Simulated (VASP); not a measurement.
# ZrPbO3 (P4/mmm) in VASP: further runs

Runs on ZrPbO3. Level: PBEsol. Tasks: single point.

Program: VASP 6.6.1. These are calculated values, not measurements. Logs are shortened: lines on timing, memory, paths and dates and some standing lists are left out, and cuts for length are marked.

### 1 The cell of the first run

The structure is tetragonal, space group P4/mmm (No. 123). The conventional cell has a = 3.872 Å, b = 3.872 Å, c = 4.209 Å, α = 90.00°, β = 90.00°, γ = 90.00°. Zr (site symmetry 4/mmm) has 6 O at 1.94 to 2.10 Å within 2.6 Å. Within 3.6 Å of Pb (site symmetry 4/mmm) lie 12 O at 2.74 to 2.86 Å and 8 Zr at 3.45 Å. Within 2.6 Å of O (site symmetry mmm) lie 2 Zr at 1.94 Å. O (site symmetry 4/mmm) has 2 Zr at 2.10 Å and 4 Pb at 2.74 Å and 8 O at 2.86 Å within 2.9 Å.

### 2 Single point, PBEsol (strain -0.080 along x and y, +0.000 along z)

File INCAR:

```
SYSTEM = ZrPbO3
PREC = Accurate
ENCUT = 520
EDIFF = 1E-6
ISMEAR = 0
SIGMA = 0.05
LREAL = .FALSE.
LASPH = .TRUE.
NELM = 60
ALGO = Normal
ISIF = 2
LWAVE = .FALSE.
LCHARG = .FALSE.
GGA = PS
NBANDS = 30
```

File KPOINTS:

```
regular mesh
0
G
  6 6 6
  0 0 0
```

File POSCAR:

```
ZrPbO3
1.0
    3.8722183600      0.0000000000      0.0000000000
    0.0000000000      3.8722183600      0.0000000000
    0.0000000000      0.0000000000      4.2089330000
Zr Pb O
1 1 3
Direct
    0.0000000000      0.0000000000      0.0000000000
    0.5000000000      0.5000000000      0.5000000000
    0.5000000000      0.0000000000      0.0000000000
    0.0000000000      0.0000000000      0.5000000000
    0.0000000000      0.5000000000      0.0000000000
```

Potentials or basis: VASP PAW PBE potentials, release 64 (Zr_sv, Pb_d, O).

Started as:

```bash
$ cat potpaw_PBE.64/Zr_sv/POTCAR potpaw_PBE.64/Pb_d/POTCAR potpaw_PBE.64/O/POTCAR > POTCAR
$ mpirun -np 1 vasp_std > vasp.out
```

OUTCAR:

```text
SYSTEM = ZrPbO3
   PREC = Accurate
   ENCUT = 520
   EDIFF = 1E-6
   ISMEAR = 0
   LREAL = .FALSE.
   LASPH = .TRUE.
   NELM = 60
   ISIF = 2
   GGA = PS

 ion  position               nearest neighbor table
   1  0.000  0.000  0.000-   3 1.94   5 1.94   5 1.94   3 1.94   4 2.10   4 2.10   2 3.45   2 3.45
                             2 3.45   2 3.45   2 3.45   2 3.45   2 3.45   2 3.45
   2  0.500  0.500  0.500-   4 2.74   4 2.74   4 2.74   4 2.74   5 2.86   3 2.86   3 2.86   3 2.86
                             5 2.86   5 2.86   5 2.86   3 2.86   1 3.45   1 3.45   1 3.45   1 3.45
   3  0.500  0.000  0.000-   1 1.94   1 1.94   2 2.86   2 2.86   2 2.86   2 2.86
   4  0.000  0.000  0.500-   1 2.10   1 2.10   2 2.74   2 2.74   2 2.74   2 2.74
   5  0.000  0.500  0.000-   1 1.94   1 1.94   2 2.86   2 2.86   2 2.86   2 2.86

  LATTYP: Found a simple tetragonal cell.
 ALAT       =     3.8722183600
 C/A-ratio  =     1.0869565217

  Lattice vectors:

 A1 = (   3.8722183600,   0.0000000000,   0.0000000000)
 A2 = (   0.0000000000,   3.8722183600,   0.0000000000)
 A3 = (   0.0000000000,   0.0000000000,   4.2089330000)

Analysis of symmetry for initial positions (statically):
=====================================================================
 Subroutine PRICEL returns:
 Original cell was already a primitive cell.

 Routine SETGRP: Setting up the symmetry group for a
 simple tetragonal supercell.

 Subroutine GETGRP returns: Found 16 space group operations
 (whereof 16 operations were pure point group operations)
 out of a pool of 16 trial point group operations.

The static configuration has the point symmetry D_4h.

Analysis of symmetry for dynamics (positions and initial velocities):
=====================================================================
 Subroutine PRICEL returns:
 Original cell was already a primitive cell.

 Routine SETGRP: Setting up the symmetry group for a
 simple tetragonal supercell.

 Subroutine GETGRP returns: Found 16 space group operations
 (whereof 16 operations were pure point group operations)
 out of a pool of 16 trial point group operations.

The dynamic configuration has the point symmetry D_4h.

 Subroutine INISYM returns: Found 16 space group operations
 (whereof 16 operations are pure point group operations),
 and found     1 'primitive' translations

----------------------------------------------------------------------------------------

                                     Primitive cell

  volume of cell :      63.1091

  direct lattice vectors                    reciprocal lattice vectors
     3.872218360  0.000000000  0.000000000     0.258249899  0.000000000  0.000000000
     0.000000000  3.872218360  0.000000000     0.000000000  0.258249899  0.000000000
     0.000000000  0.000000000  4.208933000     0.000000000  0.000000000  0.237589907

  length of vectors
     3.872218360  3.872218360  4.208933000     0.258249899  0.258249899  0.237589907

  position of ions in fractional coordinates (direct lattice)
     0.000000000  0.000000000  0.000000000
     0.500000000  0.500000000  0.500000000
     0.500000000  0.000000000  0.000000000
     0.000000000  0.000000000  0.500000000
     0.000000000  0.500000000  0.000000000

  ion indices of the primitive-cell ions
   primitive index   ion index
                 1           1
                 2           2
                 3           3
                 4           4
                 5           5

----------------------------------------------------------------------------------------

 KPOINTS: regular mesh

Automatic generation of k-mesh.
 Grid dimensions read from file:
 generate k-points for:    6    6    6

 Generating k-lattice:

  Cartesian coordinates                     Fractional coordinates (reciprocal lattice)
     0.043041650  0.000000000  0.000000000     0.166666667  0.000000000  0.000000000
     0.000000000  0.043041650  0.000000000     0.000000000  0.166666667  0.000000000
     0.000000000  0.000000000  0.039598318     0.000000000  0.000000000  0.166666667

  Length of vectors
     0.043041650  0.043041650  0.039598318

  Shift w.r.t. Gamma in fractional coordinates (k-lattice)
     0.000000000  0.000000000  0.000000000

 Subroutine IBZKPT returns following result:
 ===========================================

 Found     40 irreducible k-points:

 Following reciprocal coordinates:
            Coordinates               Weight
  0.000000  0.000000  0.000000      1.000000
  0.166667  0.000000  0.000000      4.000000
  0.333333  0.000000  0.000000      4.000000
  0.500000  0.000000  0.000000      2.000000
  0.166667  0.166667  0.000000      4.000000
  0.333333  0.166667  0.000000      8.000000
[... 16 lines left out ...]
  0.333333  0.000000  0.333333      8.000000
  0.500000  0.000000  0.333333      4.000000
 [... further k-points ...]
   k-points           NKPTS =     40   k-points in BZ     NKDIM =     40   number of bands    NBANDS=     30
   number of dos      NEDOS =    301   number of ions     NIONS =      5
   total plane-waves  NPLWV =  28800
   dimension x,y,z NGX =    30 NGY =   30 NGZ =   32
   dimension x,y,z NGXF=    60 NGYF=   60 NGZF=   64
   ions per type =               1   1   3
   NGX,Y,Z   is equivalent  to a cutoff of  12.88, 12.88, 12.64 a.u.
   NGXF,Y,Z  is equivalent  to a cutoff of  25.76, 25.76, 25.28 a.u.
 SYSTEM =  ZrPbO3
   PREC   = accura    normal or accurate (medium, high low for compatibility)
   ISTART =      0    job   : 0-new  1-cont  2-samecut
   ICHARG =      2    charge: 1-file 2-atom 10-const
   ISPIN  =      1    spin polarized calculation?
   LNONCOLLINEAR =      F non collinear calculations
   LSORBIT =      F    spin-orbit coupling
   LASPH  =      T    aspherical Exc in radial PAW
   ENCUT  =  520.0 eV  38.22 Ry    6.18 a.u.   7.20  7.20  7.83*2*pi/ulx,y,z
   NELM   =     60;   NELMIN=  2; NELMDL= -5     # of ELM steps
   EDIFF  = 0.1E-05   stopping-criterion for ELM
   LREAL  =      F    real-space projection
   EDIFFG = 0.1E-04   stopping-criterion for IOM
   NSW    =      0    number of steps for IOM
   IBRION =     -1    ionic relax: 0-MD 1-quasi-New 2-CG
   NFREE  =      0    steps in history (QN), initial steepest desc. (CG)
   ISIF   =      2    stress and relaxation
   ISYM   =      2    0-nonsym 1-usesym 2-fastsym
   POTIM  = 0.5000    time-step for ionic-motion
   TEBEG  =    0.0;   TEEND  =   0.0 temperature during run
   PSTRESS=    0.0 pullay stress
   NELECT =      44.0000    total number of electrons
   NUPDOWN=      -1.0000    fix difference up-down
   EMIN   =  10.00;   EMAX   =-10.00  energy-range for DOS
   EFERMI =   0.00;   METHOD = LEGACY
   ISMEAR =     0;   SIGMA  =   0.05  broadening in eV -4-tet -1-fermi 0-gaus
   EFERMI_NEDOS =   21; number of points for ismear=-14 and -15
   IALGO  =     38    algorithm
   IMIX   =      4    mixing-type and parameters
     AMIX     =   0.40;   BMIX     =  1.00
     AMIX_MAG =   1.60;   BMIX_MAG =  1.00
  volume/ion in A,a.u.               =      12.62        85.18
  Fermi-wavevector in a.u.,A,eV,Ry     =   1.451650  2.743220 28.671378  2.107287
  Thomas-Fermi vector in A             =   2.569122
   LORBIT       =      0    0 simple, 1 ext, 2 COOP (PROOUT), +10 PAW based schemes
   GGA     = PS    functional components
   LHFCALC =     F    Hartree Fock is set to
   AEXX    =    0.0000 exact exchange contribution
   IVDW    =     0    specifies the selected vdW correction
   LEPSILON=     F    determine dielectric tensor
   LRPA    =     F    only Hartree local field effects (RPA)
 non-spin polarized calculation
 Gauss-broadening in eV      SIGMA  =   0.05
  energy-cutoff  :      520.00
  volume of cell :       63.11
 maximum number of plane-waves:      1716
 NGX is ok and might be reduce to    30
   NGX = 15   NGY = 15   NGZ = 15

 number of electron      44.0000007 magnetization

 Free energy of the ion-electron system (eV)
  ---------------------------------------------------
  ext. energy  EPLUGINS =         0.00000000
  ---------------------------------------------------
  free energy    TOTEN  =       -40.15880476 eV

  energy without entropy =      -40.15880476  energy(sigma->0) =      -40.15880476

 E-fermi :   7.4017     XC(G=0): -11.9025

 val. band max:        7.1140659606   @ k =   0.5000   0.0000   0.0000
 cond. band min:       9.1165007344   @ k =   0.5000   0.0000   0.0000
 fundamental gap:      2.0024347738
 Fermi energy:         7.4016977772

 k-point     1 :       0.0000    0.0000    0.0000
  band No.  band energies     occupation
      1     -39.3964      2.00000
      2     -17.9472      2.00000
      3     -17.9472      2.00000
      4     -17.7141      2.00000
      5     -10.5472      2.00000
      6     -10.1406      2.00000
[... 22 lines left out ...]
     29      14.8008      0.00000
     30      16.0281      0.00000

 k-point     2 :       0.1667    0.0000    0.0000
  band No.  band energies     occupation
      1     -39.3934      2.00000
      2     -18.1318      2.00000
      3     -17.9427      2.00000
      4     -17.7093      2.00000
      5     -10.3811      2.00000
      6      -9.9370      2.00000
[... 22 lines left out ...]
     29      15.0406      0.00000
     30      16.9535      0.00000

 k-point     3 :       0.3333    0.0000    0.0000
  band No.  band energies     occupation
      1     -39.3873      2.00000
      2     -18.4605      2.00000
      3     -17.9337      2.00000
      4     -17.6997      2.00000
      5     -10.2473      2.00000
      6      -9.7784      2.00000
[... 22 lines left out ...]
     29      15.1841      0.00000
     30      17.9724      0.00000

 k-point     4 :       0.5000    0.0000    0.0000
  band No.  band energies     occupation
      1     -39.3843      2.00000
      2     -18.6091      2.00000
      3     -17.9292      2.00000
      4     -17.6949      2.00000
      5     -10.1971      2.00000
      6      -9.6918      2.00000
[... 616 lines left out ...]
     29      17.0172      0.00000
     30      17.9103      0.00000

 k-point    23 :       0.3333    0.0000    0.3333
  band No.  band energies     occupation
      1     -39.3846      2.00000
      2     -18.4510      2.00000
      3     -17.9288      2.00000
      4     -17.9282      2.00000
      5     -10.2513      2.00000
      6      -9.1097      2.00000
[... 22 lines left out ...]
     29      17.1768      0.00000
     30      19.0569      0.00000

 k-point    24 :       0.5000    0.0000    0.3333
  band No.  band energies     occupation
      1     -39.3816      2.00000
      2     -18.5984      2.00000
      3     -17.9233      2.00000
      4     -17.9216      2.00000
      5     -10.2639      2.00000
      6      -8.9360      2.00000
[... 22 lines left out ...]
     29      17.2096      0.00000
     30      18.9939      0.00000

 [... further k-points ...]
[... 5 lines left out ...]
  --------------------------------------------------------------------------------------
  -------------------------------------------------------------------------------------
  Total       15.2728272     15.2728272      3.5466449      0.0000000      0.0000000      0.0000000
  in kB      387.7379663    387.7379663     90.0402300      0.0000000      0.0000000      0.0000000
  external PRESSURE =     288.5053875 kB  Pullay stress =       0.0000000 kB

 VOLUME and BASIS-vectors are now :
 -----------------------------------------------------------------------------
  energy-cutoff  :      520.00
  volume of cell :       63.11
      direct lattice vectors                 reciprocal lattice vectors
     3.872218360  0.000000000  0.000000000     0.258249899  0.000000000  0.000000000
     0.000000000  3.872218360  0.000000000     0.000000000  0.258249899  0.000000000
     0.000000000  0.000000000  4.208933000     0.000000000  0.000000000  0.237589907

 POSITION                                       TOTAL-FORCE (eV/Angst)
 -----------------------------------------------------------------------------------
      0.00000      0.00000      0.00000         0.000000      0.000000      0.000000
      1.93611      1.93611      2.10447         0.000000      0.000000      0.000000
      1.93611      0.00000      0.00000         0.000000      0.000000      0.000000
      0.00000      0.00000      2.10447         0.000000      0.000000      0.000000
      0.00000      1.93611      0.00000         0.000000      0.000000      0.000000
 -----------------------------------------------------------------------------------
    total drift:                                0.000000     -0.000000      0.000000

  FREE ENERGIE OF THE ION-ELECTRON SYSTEM (eV)
  ---------------------------------------------------
  free  energy   TOTEN  =       -40.1588047555 eV

  energy  without entropy=      -40.1588047555  energy(sigma->0) =      -40.15880476
```

It took 2.1 min on 1 thread of Intel Xeon 8259CL, shared host; peak memory 0.22 GiB.

What came out:

* Free energy: -40.1588 eV
* Pressure: 28.9 GPa
* Band gap on the k mesh: 2.00 eV

Stress tensor (GPa, compression positive):
```
38.77  0.00  0.00
 0.00 38.77  0.00
 0.00  0.00  9.00
```

Caveat: the cell differs from its parent crystal (strain -0.080 along x and y, +0.000 along z); the cell stands under pressure; the PAW data sets were made with another functional, which shifts forces and pressure a little; spin-orbit coupling is left out, which moves the levels of the heavy elements.

(Continued in part 2 of 2.)
